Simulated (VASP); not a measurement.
# CuSiO3 with PBEsol: from relaxation to properties, part 2 of 6

What structure and properties does PBEsol give CuSiO3, and how near are they to the measured ones? The start is a computed cell from the Materials Project.

VASP 6.6.1; PBEsol, no spin polarisation; plane waves and PAW (Si, Cu, O).

Still holding for the runs below: This run has no spin polarisation, although Cu can carry a moment. The k-mesh is coarse for a metal. Oxides and halides of Cu are often magnetic insulators, and a metal at this level, without U or exact exchange, may be an artefact.

So far: The starting structure; Full relaxation (PBEsol).

## Step 2: Full relaxation (PBEsol) (continued)

Relaxation path (22 of 25):

```
step  energy less that of the first step (eV)  largest force (eV/Å)  pressure (GPa)  volume (Å³)
   1                                   0.0000                0.6672           -2.45       126.02
   2                                   0.0261                1.3278            1.50       122.54
   3                                  -0.0354                0.3529           -0.88       124.50
   4                                  -0.0530                0.2291            0.95       122.55
   6                                  -0.0580                0.1139           -0.42       123.04
   7                                  -0.0583                0.0797           -0.20       122.99
   8                                  -0.0596                0.0270           -0.01       122.83
   9                                  -0.0596                0.0246           -0.07       122.83
  10                                  -0.0599                0.0467            0.01       122.74
  11                                  -0.0599                0.0702            0.07       122.64
  12                                  -0.0600                0.0714            0.08       122.62
  14                                  -0.0606                0.0685            0.10       122.47
  15                                  -0.0611                0.0656            0.18       122.26
  16                                  -0.0615                0.0733            0.23       121.85
  17                                  -0.0620                0.0594            0.06       121.82
  18                                  -0.0623                0.0656           -0.28       121.76
  19                                  -0.0630                0.0492           -0.26       121.57
  20                                  -0.0644                0.0325           -0.19       120.99
  22                                  -0.0647                0.0681           -0.16       120.55
  23                                  -0.0652                0.0743            0.05       120.13
  24                                  -0.0652                0.0583           -0.01       120.20
  25                                  -0.0654                0.0065            0.01       120.08
```

```csv
"conventional cell, symmetrised",before,after,change
a (Å),8.958,8.914,-0.5 %
b (Å),2.860,2.869,+0.3 %
c (Å),4.918,4.695,-4.5 %
volume (Å³/atom),12.60,12.01,-4.7 %
```

The atoms that moved most (Å, as changes of fractional coordinates times the final cell):

```csv
atom,dx,dy,dz,length
O10,0.000,0.000,0.067,0.067
O9,0.000,0.000,-0.067,0.067
Si1,0.000,0.000,0.043,0.043
Si2,0.000,0.000,-0.043,0.043
O8,-0.004,0.000,0.009,0.010
O6,0.004,0.000,0.009,0.010
O5,-0.004,0.000,-0.009,0.010
O7,0.004,0.000,-0.009,0.010
```

The relaxed structure:

```cif
data_structure
_symmetry_space_group_name_H-M 'P 1'
_symmetry_Int_Tables_number 1
_cell_length_a 8.9140
_cell_length_b 2.8689
_cell_length_c 4.6955
_cell_angle_alpha 90.000
_cell_angle_beta 90.000
_cell_angle_gamma 90.000
_cell_volume 120.08
loop_
_atom_site_label
_atom_site_type_symbol
_atom_site_fract_x
_atom_site_fract_y
_atom_site_fract_z
_atom_site_occupancy
Si1 Si 0.75000 0.50000 0.88704 1
Si2 Si 0.25000 0.50000 0.11296 1
Cu3 Cu 0.50000 0.00000 0.50000 1
Cu4 Cu 0.00000 0.00000 0.50000 1
O5 O 0.59678 0.50000 0.69367 1
O6 O 0.40322 0.50000 0.30633 1
O7 O 0.90322 0.50000 0.69367 1
O8 O 0.09678 0.50000 0.30633 1
O9 O 0.25000 0.00000 0.93103 1
O10 O 0.75000 0.00000 0.06897 1
```

Numbers from this step:

```yaml
electrons: 66
bands: 43
irreducible_k_points: 30
symmetry_operations: 8
free_energy_toten: -69.6124 eV
energy_at_zero_smearing: -69.6099 eV
fermi_energy: 3.860 eV
pressure: 0.01417 GPa
metallic: yes
scf_cycles_over_all_ionic_steps: 182
```

It ends with a largest force of 0.006 eV/Å and a pressure of 0.01 GPa.

## Step 3: Second relaxation

A relaxation keeps the plane waves of the cell it began with, so it is repeated from the new cell, on a basis made for it.

INCAR

```
SYSTEM = CuSiO3
PREC = Accurate
ENCUT = 520
EDIFF = 1E-06
NELM = 100
ISMEAR = 0
SIGMA = 0.05
LREAL = .FALSE.
ALGO = Normal
GGA = PS
NBANDS = 43
LASPH = .TRUE.
LORBIT = 11
LWAVE = .FALSE.
LCHARG = .FALSE.
KPAR = 8
IBRION = 2
NSW = 60
ISIF = 3
EDIFFG = -0.01
```

POSCAR

```
CuSiO3
1.0
    8.9139591707      0.0000000000      0.0000000000
    0.0000000000      2.8688644792      0.0000000000
    0.0000000000      0.0000000000      4.6954731614
Si Cu O
2 2 6
Direct
    0.7500000000      0.5000000000      0.8870391530
    0.2500000000      0.5000000000      0.1129608470
    0.5000000000      0.0000000000      0.5000000000
    0.0000000000      0.0000000000      0.5000000000
    0.5967789842      0.5000000000      0.6936744412
    0.4032210158      0.5000000000      0.3063255588
    0.9032210158      0.5000000000      0.6936744412
    0.0967789842      0.5000000000      0.3063255588
    0.2500000000      0.0000000000      0.9310257324
    0.7500000000      0.0000000000      0.0689742676
```

KPOINTS

```
Automatic mesh
0
Gamma
3 8 5
0 0 0
```

PAW data sets: Si, Cu and O (PBE family, release 64).

Command:

```sh
$ mpirun -np 8 vasp_std
```

Log:

```text
[banner, memory and clock lines left out]
running    8 mpi-ranks, on    1 nodes
 distrk:  each k-point on    1 cores,    8 groups
 distr:  one band on    1 cores,    1 groups

 POSCAR found type information on POSCAR SiCuO
 POSCAR found :  3 types and      10 ions
 [... a notice as in an earlier step ...]

 [... a notice as in an earlier step ...]

 LDA part: xc-table for (Slater+PW92), standard interpolation
 POSCAR, INCAR and KPOINTS ok, starting setup
 FFT: planning ... GRIDC
 FFT: planning ... GRID_SOFT
 FFT: planning ... GRID
 WAVECAR not read
 entering main loop
       N       E                     dE             d eps       ncg     rms          rms(c)
DAV:   1     0.815835412615E+03    0.81584E+03   -0.30359E+04  2588   0.183E+03
DAV:   2     0.536636035395E+02   -0.76217E+03   -0.69406E+03  2884   0.471E+02
DAV:   3    -0.746814437475E+02   -0.12835E+03   -0.12451E+03  3186   0.214E+02
DAV:   4    -0.819770776253E+02   -0.72956E+01   -0.71903E+01  3952   0.540E+01
DAV:   5    -0.821309959344E+02   -0.15392E+00   -0.15315E+00  3552   0.735E+00    0.264E+01
DAV:   6    -0.735871336016E+02    0.85439E+01   -0.95271E+01  3885   0.128E+02    0.165E+01
DAV:   7    -0.693770684931E+02    0.42101E+01   -0.19225E+01  3367   0.146E+02    0.658E+00
DAV:   8    -0.696353666960E+02   -0.25830E+00   -0.43748E+00  3800   0.124E+01    0.255E+00
DAV:   9    -0.696035173991E+02    0.31849E-01   -0.20161E-01  4392   0.563E+00    0.784E-01
DAV:  10    -0.696037935497E+02   -0.27615E-03   -0.21995E-02  3904   0.151E+00    0.291E-01
DAV:  11    -0.696049078117E+02   -0.11143E-02   -0.74515E-03  3936   0.639E-01    0.152E-01
DAV:  12    -0.696046097415E+02    0.29807E-03   -0.10833E-03  4200   0.276E-01    0.692E-02
DAV:  13    -0.696046921092E+02   -0.82368E-04   -0.43864E-04  3912   0.168E-01    0.254E-02
DAV:  14    -0.696046827128E+02    0.93964E-05   -0.35366E-05  4184   0.545E-02    0.737E-03
DAV:  15    -0.696046841763E+02   -0.14636E-05   -0.96901E-06  2872   0.176E-02    0.341E-03
DAV:  16    -0.696046845112E+02   -0.33491E-06   -0.10334E-06  2104   0.114E-02
   1 F= -.69604685E+02 E0= -.69602171E+02  d E =-.696047E+02
 curvature:   0.00 expect dE= 0.000E+00 dE for cont linesearch  0.000E+00
 trial: gam= 0.00000 g(F)=  0.138E-04 g(S)=  0.153E-04 ort = 0.000E+00 (trialstep = 0.100E+01)
 search vector abs. value=  0.291E-04
 reached required accuracy - stopping structural energy minimisation
```

It took 22 s on 8 MPI ranks of AMD EPYC 9R45, shared host; peak memory 2.5 GiB; 2.9 min of CPU time.

From OUTCAR (step 3):

```text
  LATTYP: Found a simple orthorhombic cell.
 ALAT       =     2.8688644792
 B/A-ratio  =     1.6367009301
 C/A-ratio  =     3.1071384638

 Found     30 irreducible k-points:

   dimension x,y,z NGX =    70 NGY =   24 NGZ =   36
   dimension x,y,z NGXF=   140 NGYF=   48 NGZF=   72

   ENCUT  =  520.0 eV  38.22 Ry    6.18 a.u.  16.57  5.33  8.73*2*pi/ulx,y,z

   NELECT =      66.0000    total number of electrons

 E-fermi :   3.8594

 k-point     1 :       0.0000    0.0000    0.0000
  band No.  band energies     occupation
    ...
     28       1.9298      2.00000
     29       2.1718      2.00000
     30       2.2226      2.00000
     31       2.5363      2.00000
     32       2.9950      2.00000
     33       4.2564      0.00000
     34       4.4762      0.00000
     35       6.2969      0.00000
     36       7.7079      0.00000
     37       9.4410      0.00000
    ...

 k-point     2 :       0.3333    0.0000    0.0000
  band No.  band energies     occupation
    ...
     28       1.9291      2.00000
     29       2.1959      2.00000
     30       2.2233      2.00000
     31       2.6458      2.00000
     32       2.8731      2.00000
     33       4.3118      0.00000
     34       4.4217      0.00000
     35       6.6685      0.00000
     36       7.4153      0.00000
     37       8.9606      0.00000
    ...

  Total        0.0426072     -0.0165340      0.0329210      0.0000000      0.0000000     -0.0000000
  in kB        0.5685037     -0.2206114      0.4392615      0.0000000      0.0000000     -0.0000000
  external PRESSURE =       0.2623846 kB  Pullay stress =       0.0000000 kB

  energy-cutoff  :      520.00
  volume of cell :      120.08
      direct lattice vectors                 reciprocal lattice vectors
     8.913959171  0.000000000  0.000000000     0.112183597  0.000000000  0.000000000
     0.000000000  2.868864479  0.000000000     0.000000000  0.348569968  0.000000000
     0.000000000  0.000000000  4.695473161     0.000000000  0.000000000  0.212971082

 POSITION                                       TOTAL-FORCE (eV/Angst)
 -----------------------------------------------------------------------------------
      6.68547      1.43443      4.16507        -0.000000      0.000000     -0.001338
      2.22849      1.43443      0.53040        -0.000000      0.000000      0.001338
      4.45698      0.00000      2.34774         0.000000      0.000000      0.000000
      0.00000      0.00000      2.34774         0.000000      0.000000      0.000000
      5.31966      1.43443      3.25713        -0.002114      0.000000      0.005767
      3.59430      1.43443      1.43834         0.002114      0.000000     -0.005767
      8.05128      1.43443      3.25713         0.002114      0.000000      0.005767
      0.86268      1.43443      1.43834        -0.002114     -0.000000     -0.005767
      2.22849      0.00000      4.37161         0.000000      0.000000     -0.008107
      6.68547      0.00000      0.32387         0.000000      0.000000      0.008107
 -----------------------------------------------------------------------------------
    total drift:                                0.000000      0.000000      0.000000

  FREE ENERGIE OF THE ION-ELECTRON SYSTEM (eV)
  ---------------------------------------------------
  free  energy   TOTEN  =       -69.6046845112 eV

  energy  without entropy=      -69.5996571731  energy(sigma->0) =      -69.60217084

 total charge
# of ion       s       p       d       tot
------------------------------------------
    1        0.659   0.968   0.000   1.627
    2        0.659   0.968   0.000   1.627
    3        0.381   0.418   9.145   9.943
    4        0.381   0.418   9.145   9.943
    5        1.555   3.537   0.000   5.092
    6        1.555   3.537   0.000   5.092
    7        1.555   3.537   0.000   5.092
    8        1.555   3.537   0.000   5.092
    9        1.550   3.598   0.000   5.149
   10        1.550   3.598   0.000   5.149
--------------------------------------------------
tot         11.403  24.115  18.289  53.807

[... 5 parts as in an earlier step ...]

[... 6 further parts left out ...]
```

Little changed from the start: no atom moved by 0.005 Å and no cell edge by 0.1 %.

This step gave:

```
free energy (TOTEN)             : -69.6047 eV
energy at zero smearing         : -69.6022 eV
Fermi energy                    : 3.859 eV
pressure                        : 0.02624 GPa
SCF cycles over all ionic steps : 16
```

It ends with a largest force of 0.008 eV/Å and a pressure of 0.03 GPa. The volume moved by under 0.01 %: the run met its threshold at the first step.

## Step 4: Density, ELF and potential (PBEsol)

The relaxed cell gets a fresh self-consistent run, on a basis set for its own volume, to fix the density and to check the remaining stress.

INCAR: that of step 3 with these lines changed.

```diff
@@ -14,7 +14,5 @@
 LWAVE = .FALSE.
-LCHARG = .FALSE.
-KPAR = 8
-IBRION = 2
-NSW = 60
-ISIF = 3
-EDIFFG = -0.01
+LCHARG = .TRUE.
+ISIF = 2
+LELF = .TRUE.
+LVHAR = .TRUE.
```

POSCAR is that of step 3.

KPOINTS is that of step 3.

Command:

```sh
$ mpirun -np 8 vasp_std
```

Log:

```text
[banner, memory and clock lines left out]
running    8 mpi-ranks, on    1 nodes
 distrk:  each k-point on    8 cores,    1 groups
 distr:  one band on    1 cores,    8 groups

 POSCAR found type information on POSCAR SiCuO
 POSCAR found :  3 types and      10 ions
 [... a notice as in an earlier step ...]

 [... a notice as in an earlier step ...]

 LDA part: xc-table for (Slater+PW92), standard interpolation
|                                                                             |
|           W    W    AA    RRRRR   N    N  II  N    N   GGGG   !!!           |
|           W    W   A  A   R    R  NN   N  II  NN   N  G    G  !!!           |
|           W    W  A    A  R    R  N N  N  II  N N  N  G       !!!           |
|           W WW W  AAAAAA  RRRRR   N  N N  II  N  N N  G  GGG   !            |
|           WW  WW  A    A  R   R   N   NN  II  N   NN  G    G                |
|           W    W  A    A  R    R  N    N  II  N    N   GGGG   !!!           |
|                                                                             |
|     The number of bands has been changed from the values supplied in        |
|     The orbitals not found in the WAVECAR file will be initialized with     |
|     random numbers, which is usually adequate. For correlated               |
|     calculations, however, you should redo the groundstate calculation.     |
|     I found NBANDS = 43. Now, NBANDS = 48.                                  |
|                                                                             |

 POSCAR, INCAR and KPOINTS ok, starting setup
 FFT: planning ... GRIDC
 FFT: planning ... GRID_SOFT
 FFT: planning ... GRID
 WAVECAR not read
 entering main loop
       N       E                     dE             d eps       ncg     rms          rms(c)
DAV:   1     0.780837294315E+03    0.78084E+03   -0.29462E+04  2904   0.163E+03
DAV:   2     0.444526135124E+02   -0.73638E+03   -0.65240E+03  3168   0.437E+02
DAV:   3    -0.754251700999E+02   -0.11988E+03   -0.11497E+03  3464   0.189E+02
DAV:   4    -0.819523074737E+02   -0.65271E+01   -0.64295E+01  4120   0.476E+01
DAV:   5    -0.821309193279E+02   -0.17861E+00   -0.17835E+00  3664   0.705E+00    0.265E+01
DAV:   6    -0.736721914171E+02    0.84587E+01   -0.81121E+01  4272   0.115E+02    0.166E+01
DAV:   7    -0.694713190265E+02    0.42009E+01   -0.17769E+01  3848   0.131E+02    0.658E+00
DAV:   8    -0.696286671447E+02   -0.15735E+00   -0.33851E+00  4560   0.110E+01    0.240E+00
DAV:   9    -0.696031207216E+02    0.25546E-01   -0.10802E-01  4704   0.362E+00    0.741E-01
DAV:  10    -0.696039458444E+02   -0.82512E-03   -0.10359E-02  4096   0.920E-01    0.212E-01
DAV:  11    -0.696046310937E+02   -0.68525E-03   -0.13707E-03  4456   0.299E-01    0.108E-01
DAV:  12    -0.696046967909E+02   -0.65697E-04   -0.70182E-04  4672   0.216E-01    0.383E-02
DAV:  13    -0.696046826493E+02    0.14142E-04   -0.78058E-05  4160   0.620E-02    0.144E-02
DAV:  14    -0.696046837199E+02   -0.10707E-05   -0.25985E-05  4064   0.308E-02    0.470E-03
DAV:  15    -0.696046840543E+02   -0.33440E-06   -0.11552E-06  2600   0.104E-02
   1 F= -.69604684E+02 E0= -.69602172E+02  d E =-.502486E-02
```

Elapsed: 22 s, on 8 MPI ranks; peak memory 1.2 GiB.

OUTCAR, selected parts (step 4):

```text
 Found     30 irreducible k-points:

   k-points           NKPTS =     30   k-points in BZ     NKDIM =     30   number of bands    NBANDS=     48

   NELECT =      66.0000    total number of electrons

 E-fermi :   3.8593

 k-point     1 :       0.0000    0.0000    0.0000
  band No.  band energies     occupation
    ...
     28       1.9295      2.00000
     29       2.1715      2.00000
     30       2.2224      2.00000
     31       2.5361      2.00000
     32       2.9949      2.00000
     33       4.2563      0.00000
     34       4.4761      0.00000
     35       6.2967      0.00000
     36       7.7077      0.00000
     37       9.4409      0.00000
    ...

 k-point     2 :       0.3333    0.0000    0.0000
  band No.  band energies     occupation
    ...
     28       1.9288      2.00000
     29       2.1957      2.00000
     30       2.2231      2.00000
     31       2.6456      2.00000
     32       2.8729      2.00000
     33       4.3118      0.00000
     34       4.4216      0.00000
     35       6.6683      0.00000
     36       7.4151      0.00000
     37       8.9604      0.00000
    ...

  Total        0.0601715      0.0006690      0.0511978      0.0000000      0.0000000      0.0000000
  in kB        0.8028625      0.0089263      0.6831277      0.0000000      0.0000000      0.0000000
  external PRESSURE =       0.4983055 kB  Pullay stress =       0.0000000 kB

 POSITION                                       TOTAL-FORCE (eV/Angst)
 -----------------------------------------------------------------------------------
      6.68547      1.43443      4.16507        -0.000000     -0.000000     -0.001043
      2.22849      1.43443      0.53040         0.000000      0.000000      0.001043
      4.45698      0.00000      2.34774         0.000000      0.000000     -0.000000
      0.00000      0.00000      2.34774         0.000000      0.000000     -0.000000
      5.31966      1.43443      3.25713        -0.002759     -0.000000      0.005408
      3.59430      1.43443      1.43834         0.002759      0.000000     -0.005408
      8.05128      1.43443      3.25713         0.002759     -0.000000      0.005408
      0.86268      1.43443      1.43834        -0.002759      0.000000     -0.005408
      2.22849      0.00000      4.37161         0.000000      0.000000     -0.008769
      6.68547      0.00000      0.32387         0.000000      0.000000      0.008769
 -----------------------------------------------------------------------------------
    total drift:                                0.000000      0.000000      0.000000

  FREE ENERGIE OF THE ION-ELECTRON SYSTEM (eV)
  ---------------------------------------------------
  free  energy   TOTEN  =       -69.6046840543 eV

  energy  without entropy=      -69.5996591953  energy(sigma->0) =      -69.60217162

[... 9 parts as in an earlier step ...]

[... 5 further parts left out ...]
```

This step gave:

* SCF cycles: 15
* bands: 48
* pressure: 0.04983 GPa

Valence electrons inside each PAW sphere by angular momentum. Sphere charges, by row:

```
atom  s (e)  p (e)  d (e)  tot (e)
 Si1  0.659  0.968      0    1.627
 Si2  0.659  0.968      0    1.627
 Cu3  0.381  0.418  9.145    9.943
 Cu4  0.381  0.418  9.145    9.943
  O5  1.555  3.537      0    5.092
  O6  1.555  3.537      0    5.092
  O7  1.555  3.537      0    5.092
  O8  1.555  3.537      0    5.092
  O9   1.55  3.598      0    5.149
 O10   1.55  3.598      0    5.149
```

Electrostatic potential energy in the ac plane at fractional y = 0.500, with atoms of Si and O within 0.2 Å of it. With pseudopotentials it is smooth inside the atoms' cores, unlike the true potential.

Ten even steps from '0' (-73 eV) to '9' (5 eV), each cell a mean:
```
9999876789999999730027999
9999998999999998720027899
9999999999999854652156458
9999999999999722477784226
9999999999999733699996337
9999999999999987999999789
9999999999999999999999999
9745999996479999999999999
9422788872248999999999999
9533753573259999999999999
9877610157789999999999999
9998500058999999988889999
9998720268999999864368999
```
Columns run along a (8.9 Å; values clipped at the 3rd and 97th percentile), rows up along c (4.7 Å). Atoms in or near the plane, at fractional coordinates: Si at (0.75, 0.89), Si at (0.25, 0.11), O at (0.60, 0.69), O at (0.40, 0.31), O at (0.90, 0.69), O at (0.10, 0.31).

Valence density in the ac plane at fractional y = 0.500, with atoms of Si and O within 0.2 Å of it. It is the smooth field of the valence electrons, not physical close to the nuclei.

Values in e/Å³, 7 rows by 16 columns, each cell a mean:
```
0.1 0.0 0.1 0.2 0.2 0.1 0.0 0.0 0.2 0.4 0.5 0.2 0.1 0.4 0.5 0.2
0.2 0.0 0.0 0.0 0.0 0.0 0.0 0.1 1.1 4.3 2.8 0.6 0.4 1.7 4.5 2.2
0.3 0.1 0.0 0.0 0.0 0.0 0.1 0.2 1.1 4.3 2.5 0.4 0.3 1.4 4.4 2.1
0.4 0.9 0.6 0.1 0.1 0.3 0.9 0.6 0.3 0.4 0.3 0.1 0.1 0.2 0.4 0.3
1.3 5.6 3.3 0.6 0.3 1.8 5.8 2.8 0.3 0.1 0.0 0.0 0.0 0.0 0.0 0.1
0.7 2.7 1.9 0.5 0.3 1.3 2.8 1.3 0.2 0.0 0.0 0.1 0.1 0.0 0.0 0.1
0.1 0.2 0.3 0.2 0.1 0.3 0.2 0.1 0.0 0.0 0.1 0.2 0.2 0.1 0.1 0.0
```
Columns run along a (8.9 Å), rows up along c (4.7 Å). Atoms in or near the plane, at fractional coordinates: Si at (0.75, 0.89), Si at (0.25, 0.11), O at (0.60, 0.69), O at (0.40, 0.31), O at (0.90, 0.69), O at (0.10, 0.31).

ELF in the ac plane at fractional y = 0.500, with atoms of Si and O within 0.2 Å of it. It is the smooth field of the valence electrons, not physical close to the nuclei.

Ten even steps from '0' (0.01) to '9' (0.84), each cell a mean:
```
0000122210000255420014553
3000011100003799851058998
6100000000016999983399999
6100000000016985994499679
4000000000004887983389889
1123200023211589961169985
1588620268851135520025531
5999941489995101100001101
8967963698598300000000002
9978972798798400000000003
7999951499997300000000002
3677510157763000011110000
0123211123210001111111100
```
Columns run along a (8.9 Å), rows up along c (4.7 Å). Atoms in or near the plane, at fractional coordinates: Si at (0.75, 0.89), Si at (0.25, 0.11), O at (0.60, 0.69), O at (0.40, 0.31), O at (0.90, 0.69), O at (0.10, 0.31).

In this run the pressure is 0.05 GPa, small enough to go on.

(Part 2 of 6 ends here.)

[Lines on the potential files, build, host, timing and source positions are cut from VASP's logs without a mark.]

[Logs are printed without paths, hosts, clocks, repeated set-up lines and the standing remarks that a program may print on its own settings, such as how far it seeks lower states.]

[Hosts, paths, dates, database ids (printed as entryN), source tags and the programs' standing remarks are cut or masked in the printed files.]

[A measured line is paired with the nearest computed mode of its activity, which favours agreement.]

[In band tables of VASP the shares of atoms and orbitals are scaled to a sum of 1 inside the atoms' spheres.]
